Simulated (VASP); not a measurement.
## SiC (Moissanite 6H): structure and properties in VASP

How well does PBE reproduce what experiment finds for SiC (Moissanite 6H)? The cell is relaxed first, and properties follow on it. The steps: relaxing cell and atoms (PBE), single point with fields (PBE), band structure (PBE), density of states (PBE), vibrations at Γ (PBE) and response to an electric field (PBE). The start is a cell from a database of measured crystal structures.

Main program and level: VASP 6.6.1; PBE; plane waves and PAW (Si, C).

**Measured values to reproduce.**

“Charge spill-out and work function of few-layer graphene on SiC(0001)” (2018, arxiv:1806.04908) quotes from earlier work for SiC, 6H (bulk crystal, literature): band gap (indirect gap, experimental literature value) 3.03 eV [Literature value cited in passing in the theory part; temperature and measurement method …].

The database entry behind the starting cell differs from later determinations by our own check (an axis about 0.5 % long against later determinations), so it need not match the best structure at ambient conditions.

## (1) The structure

Before any relaxation, the start is as follows. It takes space group P6_3mc (No. 186, hexagonal). Conventional cell: a = 3.095 Å, b = 3.095 Å, c = 15.170 Å, α = 90.00°, β = 90.00°, γ = 120.00°. Nearest to Si lie 4 C at 1.90 Å. Si has 4 C at 1.90 Å nearest. Nearest to C lie 4 Si at 1.90 Å. Nearest to C lie 4 Si at 1.90 Å. Farther neighbours are not listed.

## (2) Relaxing cell and atoms (PBE)

The start need not lie at this functional's minimum. ISIF = 3 frees volume, shape and positions, and EDIFFG sets the threshold on forces and stress at which the search stops. PBE, the usual starting point, adds the gradient of the density.

File INCAR:

```
SYSTEM = SiC
PREC = Accurate
ENCUT = 520
EDIFF = 1E-06
NELM = 100
ISMEAR = 0
SIGMA = 0.05
LREAL = .FALSE.
ALGO = Normal
GGA = PE
NBANDS = 36
LORBIT = 11
LWAVE = .FALSE.
LCHARG = .FALSE.
KPAR = 8
IBRION = 2
NSW = 60
ISIF = 3
EDIFFG = -0.01
```

File POSCAR:

```
SiC
1.0
    3.0950000000      0.0000000000      0.0000000000
   -1.5475000000      2.6803486247      0.0000000000
    0.0000000000      0.0000000000     15.1700000000
Si C
6 6
Direct
    0.0000000000      0.0000000000      0.1250000000
    0.0000000000      0.0000000000      0.6250000000
    0.3333333333      0.6666666667      0.2917000000
    0.6666666667      0.3333333333      0.7917000000
    0.3333333333      0.6666666667      0.9583000000
    0.6666666667      0.3333333333      0.4583000000
    0.0000000000      0.0000000000      0.0000000000
    0.0000000000      0.0000000000      0.5000000000
    0.3333333333      0.6666666667      0.1667000000
    0.6666666667      0.3333333333      0.6667000000
    0.3333333333      0.6666666667      0.8333000000
    0.6666666667      0.3333333333      0.3333000000
```

File KPOINTS:

```
Automatic mesh
0
Gamma
8 8 2
0 0 0
```

The projector-augmented-wave data sets are Si and C (PBE family, release 64).

The run is started by

```
> mpirun -np 8 vasp_std
```

Output:

```text
[banner, memory and clock lines left out]
running    8 mpi-ranks, on    1 nodes
 distrk:  each k-point on    1 cores,    8 groups
 distr:  one band on    1 cores,    1 groups

 POSCAR found type information on POSCAR SiC
 POSCAR found :  2 types and      12 ions
|                                                                             |
|           W    W    AA    RRRRR   N    N  II  N    N   GGGG   !!!           |
|           W    W   A  A   R    R  NN   N  II  NN   N  G    G  !!!           |
|           W    W  A    A  R    R  N N  N  II  N N  N  G       !!!           |
|           W WW W  AAAAAA  RRRRR   N  N N  II  N  N N  G  GGG   !            |
|           WW  WW  A    A  R   R   N   NN  II  N   NN  G    G                |
|           W    W  A    A  R    R  N    N  II  N    N   GGGG   !!!           |
|                                                                             |
|     For optimal performance we recommend to set                             |
|       NCORE = 2 up to number-of-cores-per-socket                            |
|     NCORE specifies how many cores store one orbital (NPAR=cpu/NCORE).      |
|     This setting can greatly improve the performance of VASP for DFT.       |
|     The default, NCORE=1 might be grossly inefficient on modern             |
|     multi-core architectures or massively parallel machines. Do your        |
|     Unfortunately you need to use the default for GW and RPA                |
|     calculations (for HF NCORE is supported but not extensively tested      |
|     yet).                                                                   |
|                                                                             |

 LDA part: xc-table for (Slater+PW92), standard interpolation
 POSCAR, INCAR and KPOINTS ok, starting setup
 FFT: planning ... GRIDC
 FFT: planning ... GRID_SOFT
 FFT: planning ... GRID
 WAVECAR not read
 entering main loop
       N       E                     dE             d eps       ncg     rms          rms(c)
DAV:   1     0.124130142868E+03    0.12413E+03   -0.21892E+04  1440   0.121E+03
DAV:   2    -0.892122554835E+02   -0.21334E+03   -0.19946E+03  1892   0.207E+02
DAV:   3    -0.101087087699E+03   -0.11875E+02   -0.11784E+02  1896   0.466E+01
DAV:   4    -0.101270293555E+03   -0.18321E+00   -0.18279E+00  1856   0.663E+00
DAV:   5    -0.101274167122E+03   -0.38736E-02   -0.38695E-02  1848   0.926E-01    0.212E+01
DAV:   6    -0.906384588500E+02    0.10636E+02   -0.31672E+01  1788   0.207E+01    0.947E+00
DAV:   7    -0.904171565870E+02    0.22130E+00   -0.31458E+00  1936   0.671E+00    0.409E+00
DAV:   8    -0.903728565492E+02    0.44300E-01   -0.19353E-01  1760   0.177E+00    0.128E+00
DAV:   9    -0.903682536189E+02    0.46029E-02   -0.28995E-02  1800   0.784E-01    0.184E-01
DAV:  10    -0.903689552274E+02   -0.70161E-03   -0.22889E-03  1848   0.206E-01    0.963E-02
DAV:  11    -0.903691119896E+02   -0.15676E-03   -0.33080E-04  1680   0.993E-02    0.198E-02
DAV:  12    -0.903691139990E+02   -0.20094E-05   -0.14022E-05  1900   0.178E-02    0.904E-03
DAV:  13    -0.903691154702E+02   -0.14712E-05   -0.16867E-06  1224   0.654E-03    0.193E-03
DAV:  14    -0.903691159589E+02   -0.48867E-06   -0.28059E-07  1044   0.250E-03
   1 F= -.90369116E+02 E0= -.90369116E+02  d E =-.903691E+02
 curvature:   0.00 expect dE= 0.000E+00 dE for cont linesearch  0.000E+00
 trial: gam= 0.00000 g(F)=  0.261E-02 g(S)=  0.118E-02 ort = 0.000E+00 (trialstep = 0.100E+01)
 search vector abs. value=  0.379E-02
 bond charge predicted
       N       E                     dE             d eps       ncg     rms          rms(c)
DAV:   1    -0.903702832431E+02   -0.11678E-02   -0.31366E-01  1596   0.282E+00    0.226E-01
DAV:   2    -0.903696529043E+02    0.63034E-03   -0.71244E-03  1856   0.416E-01    0.117E-01
DAV:   3    -0.903692117897E+02    0.44111E-03   -0.79935E-04  1892   0.160E-01    0.413E-02
DAV:   4    -0.903691844943E+02    0.27295E-04   -0.28915E-04  1764   0.773E-02    0.219E-02
DAV:   5    -0.903691830581E+02    0.14362E-05   -0.20779E-05  1852   0.214E-02    0.119E-02
DAV:   6    -0.903691821252E+02    0.93294E-06   -0.15091E-06  1088   0.670E-03
   2 F= -.90369182E+02 E0= -.90369182E+02  d E =-.661663E-04
[...]
3 F= -.90370072E+02 E0= -.90370072E+02  d E =-.956516E-03
 curvature:  -0.26 expect dE=-0.666E-04 dE for cont linesearch -0.650E-08
 trial: gam= 0.06608 g(F)=  0.242E-03 g(S)=  0.185E-04 ort = 0.982E-05 (trialstep = 0.902E+00)
 search vector abs. value=  0.278E-03
 bond charge predicted
       N       E                     dE             d eps       ncg     rms          rms(c)
DAV:   1    -0.903701953789E+02   -0.12299E-03   -0.14761E-02  1512   0.631E-01    0.386E-02
DAV:   2    -0.903702060341E+02   -0.10655E-04   -0.37432E-04  1896   0.939E-02    0.189E-02
DAV:   3    -0.903701978716E+02    0.81625E-05   -0.15346E-05  1912   0.229E-02    0.968E-03
DAV:   4    -0.903701966947E+02    0.11769E-05   -0.14017E-05  1800   0.166E-02    0.436E-03
DAV:   5    -0.903701965059E+02    0.18881E-06   -0.75452E-07  1032   0.578E-03
   4 F= -.90370197E+02 E0= -.90370197E+02  d E =-.124031E-03
 trial-energy change:   -0.000124  1 .order   -0.000124   -0.000235   -0.000013
 step:   0.9524(harm=  0.9524)  dis= 0.00117  next Energy=   -90.370197 (dE=-0.124E-03)
 reached required accuracy - stopping structural energy minimisation
```

The job ended after 27 s (8 MPI ranks of Intel Xeon 6975P-C (Granite Rapids), shared host; peak memory 2.4 GiB; 2.7 min of CPU time).

The logs omit lines about the potential files and the build; timing stands in the text.

Parts of OUTCAR (step 2):

```text
ion  position               nearest neighbor table
   1  0.000  0.000  0.125-   9 1.90   9 1.90   9 1.90   7 1.90   5 3.10   3 3.10   3 3.10   5 3.10
                             5 3.10   3 3.10
   2  0.000  0.000  0.625-  10 1.90  10 1.90  10 1.90   8 1.90   6 3.10   4 3.10   6 3.10   4 3.10
                             4 3.10   6 3.10
   3  0.333  0.667  0.292-  12 1.90  12 1.90  12 1.90   9 1.90   6 3.10   6 3.10   6 3.10   1 3.10
                             1 3.10   1 3.10
   4  0.667  0.333  0.792-  11 1.90  11 1.90  11 1.90  10 1.90   5 3.10   5 3.10   5 3.10   2 3.10
                             2 3.10   2 3.10
   5  0.333  0.667  0.958-   7 1.90   7 1.90   7 1.90  11 1.90   4 3.10   4 3.10   4 3.10   1 3.10
                             1 3.10   1 3.10
   6  0.667  0.333  0.458-   8 1.90   8 1.90   8 1.90  12 1.90   3 3.10   3 3.10   3 3.10   2 3.10
                             2 3.10   2 3.10
   7  0.000  0.000  0.000-   5 1.90   5 1.90   5 1.90   1 1.90
   8  0.000  0.000  0.500-   6 1.90   6 1.90   6 1.90   2 1.90
   9  0.333  0.667  0.167-   1 1.90   1 1.90   1 1.90   3 1.90
  10  0.667  0.333  0.667-   2 1.90   2 1.90   2 1.90   4 1.90
  11  0.333  0.667  0.833-   4 1.90   4 1.90   4 1.90   5 1.90
  12  0.667  0.333  0.333-   3 1.90   3 1.90   3 1.90   6 1.90

  LATTYP: Found a hexagonal cell.
 ALAT       =     3.0950000000
 C/A-ratio  =     4.9014539580

 Subroutine GETGRP returns: Found 12 space group operations
 (whereof  6 operations were pure point group operations)

The static configuration has the point symmetry C_3v.
 The point group associated with its full space group is C_6v.

 Found     20 irreducible k-points:

   k-points           NKPTS =     20   k-points in BZ     NKDIM =     20   number of bands    NBANDS=     36

   dimension x,y,z NGX =    24 NGY =   24 NGZ =  120
   dimension x,y,z NGXF=    48 NGYF=   48 NGZF=  240

   ENCUT  =  520.0 eV  38.22 Ry    6.18 a.u.   5.75  5.75 28.21*2*pi/ulx,y,z

   NELECT =      48.0000    total number of electrons

 k-points in reciprocal lattice and weights: Automatic mesh
   0.00000000  0.00000000  0.00000000       0.008
   0.12500000  0.00000000  0.00000000       0.047
   0.25000000  0.00000000  0.00000000       0.047
   0.37500000  0.00000000  0.00000000       0.047
   0.50000000  0.00000000  0.00000000       0.023
   0.12500000  0.12500000  0.00000000       0.047
   0.25000000  0.12500000  0.00000000       0.094
   0.37500000  0.12500000  0.00000000       0.094
   0.25000000  0.25000000  0.00000000       0.047
[...]
0.25000000  0.25000000  0.50000000       0.047
   0.37500000  0.25000000  0.50000000       0.047

 average (electrostatic) potential at core
       1 -80.6131       2 -80.6131       3 -80.5651       4 -80.5651       5 -80.5490
       6 -80.5490       7 -44.9572       8 -44.9572       9 -45.0342      10 -45.0342
      11 -44.9725      12 -44.9725

 E-fermi :   8.2452

 k-point     1 :       0.0000    0.0000    0.0000
  band No.  band energies     occupation
    ...
     20       7.6898      2.00000
     21       7.6898      2.00000
     22       7.9552      2.00000
     23       7.9908      2.00000
     24       7.9908      2.00000
     25      13.0425      0.00000
     26      13.2144      0.00000
     27      13.6184      0.00000
     28      14.1287      0.00000
     29      14.1288      0.00000
    ...

 k-point     2 :       0.1250    0.0000    0.0000
  band No.  band energies     occupation
    ...
     20       7.0964      2.00000
     21       7.3948      2.00000
     22       7.4440      2.00000
     23       7.7840      2.00000
     24       7.8668      2.00000
     25      13.1669      0.00000
     26      13.4837      0.00000
     27      13.5723      0.00000
     28      14.1772      0.00000
     29      14.3900      0.00000
    ...

 k-point     3 :       0.2500    0.0000    0.0000
  band No.  band energies     occupation
    ...
     20       6.3655      2.00000
     21       6.8531      2.00000
     22       6.8834      2.00000
     23       7.2886      2.00000
     24       7.4604      2.00000
     25      11.6290      0.00000
     26      11.8673      0.00000
     27      12.3217      0.00000
     28      12.9554      0.00000
     29      13.6749      0.00000
    ...

  Total       -0.0151852     -0.0151852     -0.0124658      0.0000000      0.0000000      0.0000000
  in kB       -0.1931432     -0.1931432     -0.1585545      0.0000000      0.0000000      0.0000000
  external PRESSURE =      -0.1816136 kB  Pullay stress =       0.0000000 kB

  energy-cutoff  :      520.00
  volume of cell :      125.97
      direct lattice vectors                 reciprocal lattice vectors
     3.094906642  0.000000000 -0.000000000     0.323111523  0.186548525  0.000000000
    -1.547453321  2.680267774  0.000000000    -0.000000000  0.373097050  0.000000000
     0.000000000  0.000000000 15.185370657     0.000000000  0.000000000  0.065852854

 POSITION                                       TOTAL-FORCE (eV/Angst)
 -----------------------------------------------------------------------------------
      1.54745      2.68027      1.89886        -0.000000     -0.000000     -0.000283
      0.00000      0.00000      9.49154         0.000000      0.000000     -0.000283
     -0.00000      1.78685      4.43123        -0.000000     -0.000000      0.004428
      1.54745      0.89342     12.02391         0.000000     -0.000000      0.004428
     -0.00000      1.78685     14.55237        -0.000000     -0.000000     -0.002196
      1.54745      0.89342      6.95968         0.000000     -0.000000     -0.002196
     -1.54745      2.68027     15.18071         0.000000     -0.000000     -0.000677
      3.09491      0.00000      7.58802         0.000000     -0.000000     -0.000677
     -0.00000      1.78685      2.53332         0.000000     -0.000000     -0.000600
      1.54745      0.89342     10.12601        -0.000000     -0.000000     -0.000600
     -0.00000      1.78685     12.65414         0.000000     -0.000000     -0.000673
      1.54745      0.89342      5.06146         0.000000      0.000000     -0.000673
 -----------------------------------------------------------------------------------
    total drift:                                0.000000      0.000000     -0.001172

  FREE ENERGIE OF THE ION-ELECTRON SYSTEM (eV)
  ---------------------------------------------------
  free  energy   TOTEN  =       -90.3701965059 eV

  energy  without entropy=      -90.3701965059  energy(sigma->0) =      -90.37019651

 reached required accuracy - stopping structural energy minimisation

 total charge
# of ion       s       p       d       tot
------------------------------------------
    1        0.706   0.960   0.000   1.666
    2        0.706   0.960   0.000   1.666
    3        0.706   0.961   0.000   1.668
    4        0.706   0.961   0.000   1.668
    5        0.707   0.958   0.000   1.665
    6        0.707   0.958   0.000   1.665
    7        0.836   1.696   0.000   2.532
    8        0.836   1.696   0.000   2.532
    9        0.836   1.695   0.000   2.530
   10        0.836   1.695   0.000   2.530
   11        0.836   1.696   0.000   2.531
   12        0.836   1.696   0.000   2.531
--------------------------------------------------
tot          9.254  15.931   0.000  25.185

[... 3 further parts left out ...]
```

The gap is read on the k-mesh alone, so it is an upper bound where the band edges lie off the mesh. The run keeps the 12 symmetry operations of its start, so it cannot find a distortion of lower symmetry.

Step by step:

```tsv
step	energy less that of the first step (eV)	largest force (eV/Å)	pressure (GPa)	volume (Å³)
1	0.0000	0.1421	0.18	125.85
2	-0.0001	0.1097	-0.18	126.07
3	-0.0010	0.0293	0.00	125.96
4	-0.0011	0.0044	-0.02	125.97
```

```tsv
conventional cell, symmetrised	before	after	change
a (Å)	3.095	3.095	-0.0 %
b (Å)	3.095	3.095	-0.0 %
c (Å)	15.170	15.185	+0.1 %
volume (Å³/atom)	10.49	10.50	+0.1 %
```

The relaxed structure:

```xyz
12
Lattice="3.0949 0.0000 0.0000 -1.5475 2.6803 0.0000 0.0000 0.0000 15.1854" Properties=species:S:1:pos:R:3 pbc="T T T"
Si    0.0000    0.0000    1.8989
Si    0.0000    0.0000    9.4915
Si    0.0000    1.7868    4.4312
Si    1.5475    0.8934   12.0239
Si    0.0000    1.7868   14.5524
Si    1.5475    0.8934    6.9597
C     0.0000    0.0000   -0.0047
C     0.0000    0.0000    7.5880
C     0.0000    1.7868    2.5333
C     1.5475    0.8934   10.1260
C     0.0000    1.7868   12.6541
C     1.5475    0.8934    5.0615
```

This step gave:

```
electrons                       : 48
bands                           : 36
irreducible k-points            : 20
symmetry operations             : 12
free energy (TOTEN)             : -90.3702 eV
Fermi energy                    : 8.245 eV
pressure                        : -0.01816 GPa
metallic                        : no
valence top at k                : 0, 0, 0
conduction bottom at k          : 0.5, 0, 0
least direct gap at k           : 0.5, 0, 0
SCF cycles over all ionic steps : 30
gap on the k-mesh               : 2.029 eV
least direct gap on the k-mesh  : 3.124 eV
```

It ends with a largest force of 0.004 eV/Å and a pressure of -0.02 GPa. The volume lies +0.1 % from that of the database's start.

[end of part 1 of 6]

[Lines on the potential files, build, host, timing and source positions are cut from VASP's logs without a mark.]

[Logs are printed without paths, hosts, clocks, repeated set-up lines and the standing remarks that a program may print on its own settings, such as how far it seeks lower states.]

[Hosts, paths, dates, database ids (printed as entryN), source tags and the programs' standing remarks are cut or masked in the printed files.]

[A measured line is paired with the nearest computed mode of its activity, which favours agreement.]

[In band tables of VASP the shares of atoms and orbitals are scaled to a sum of 1 inside the atoms' spheres.]
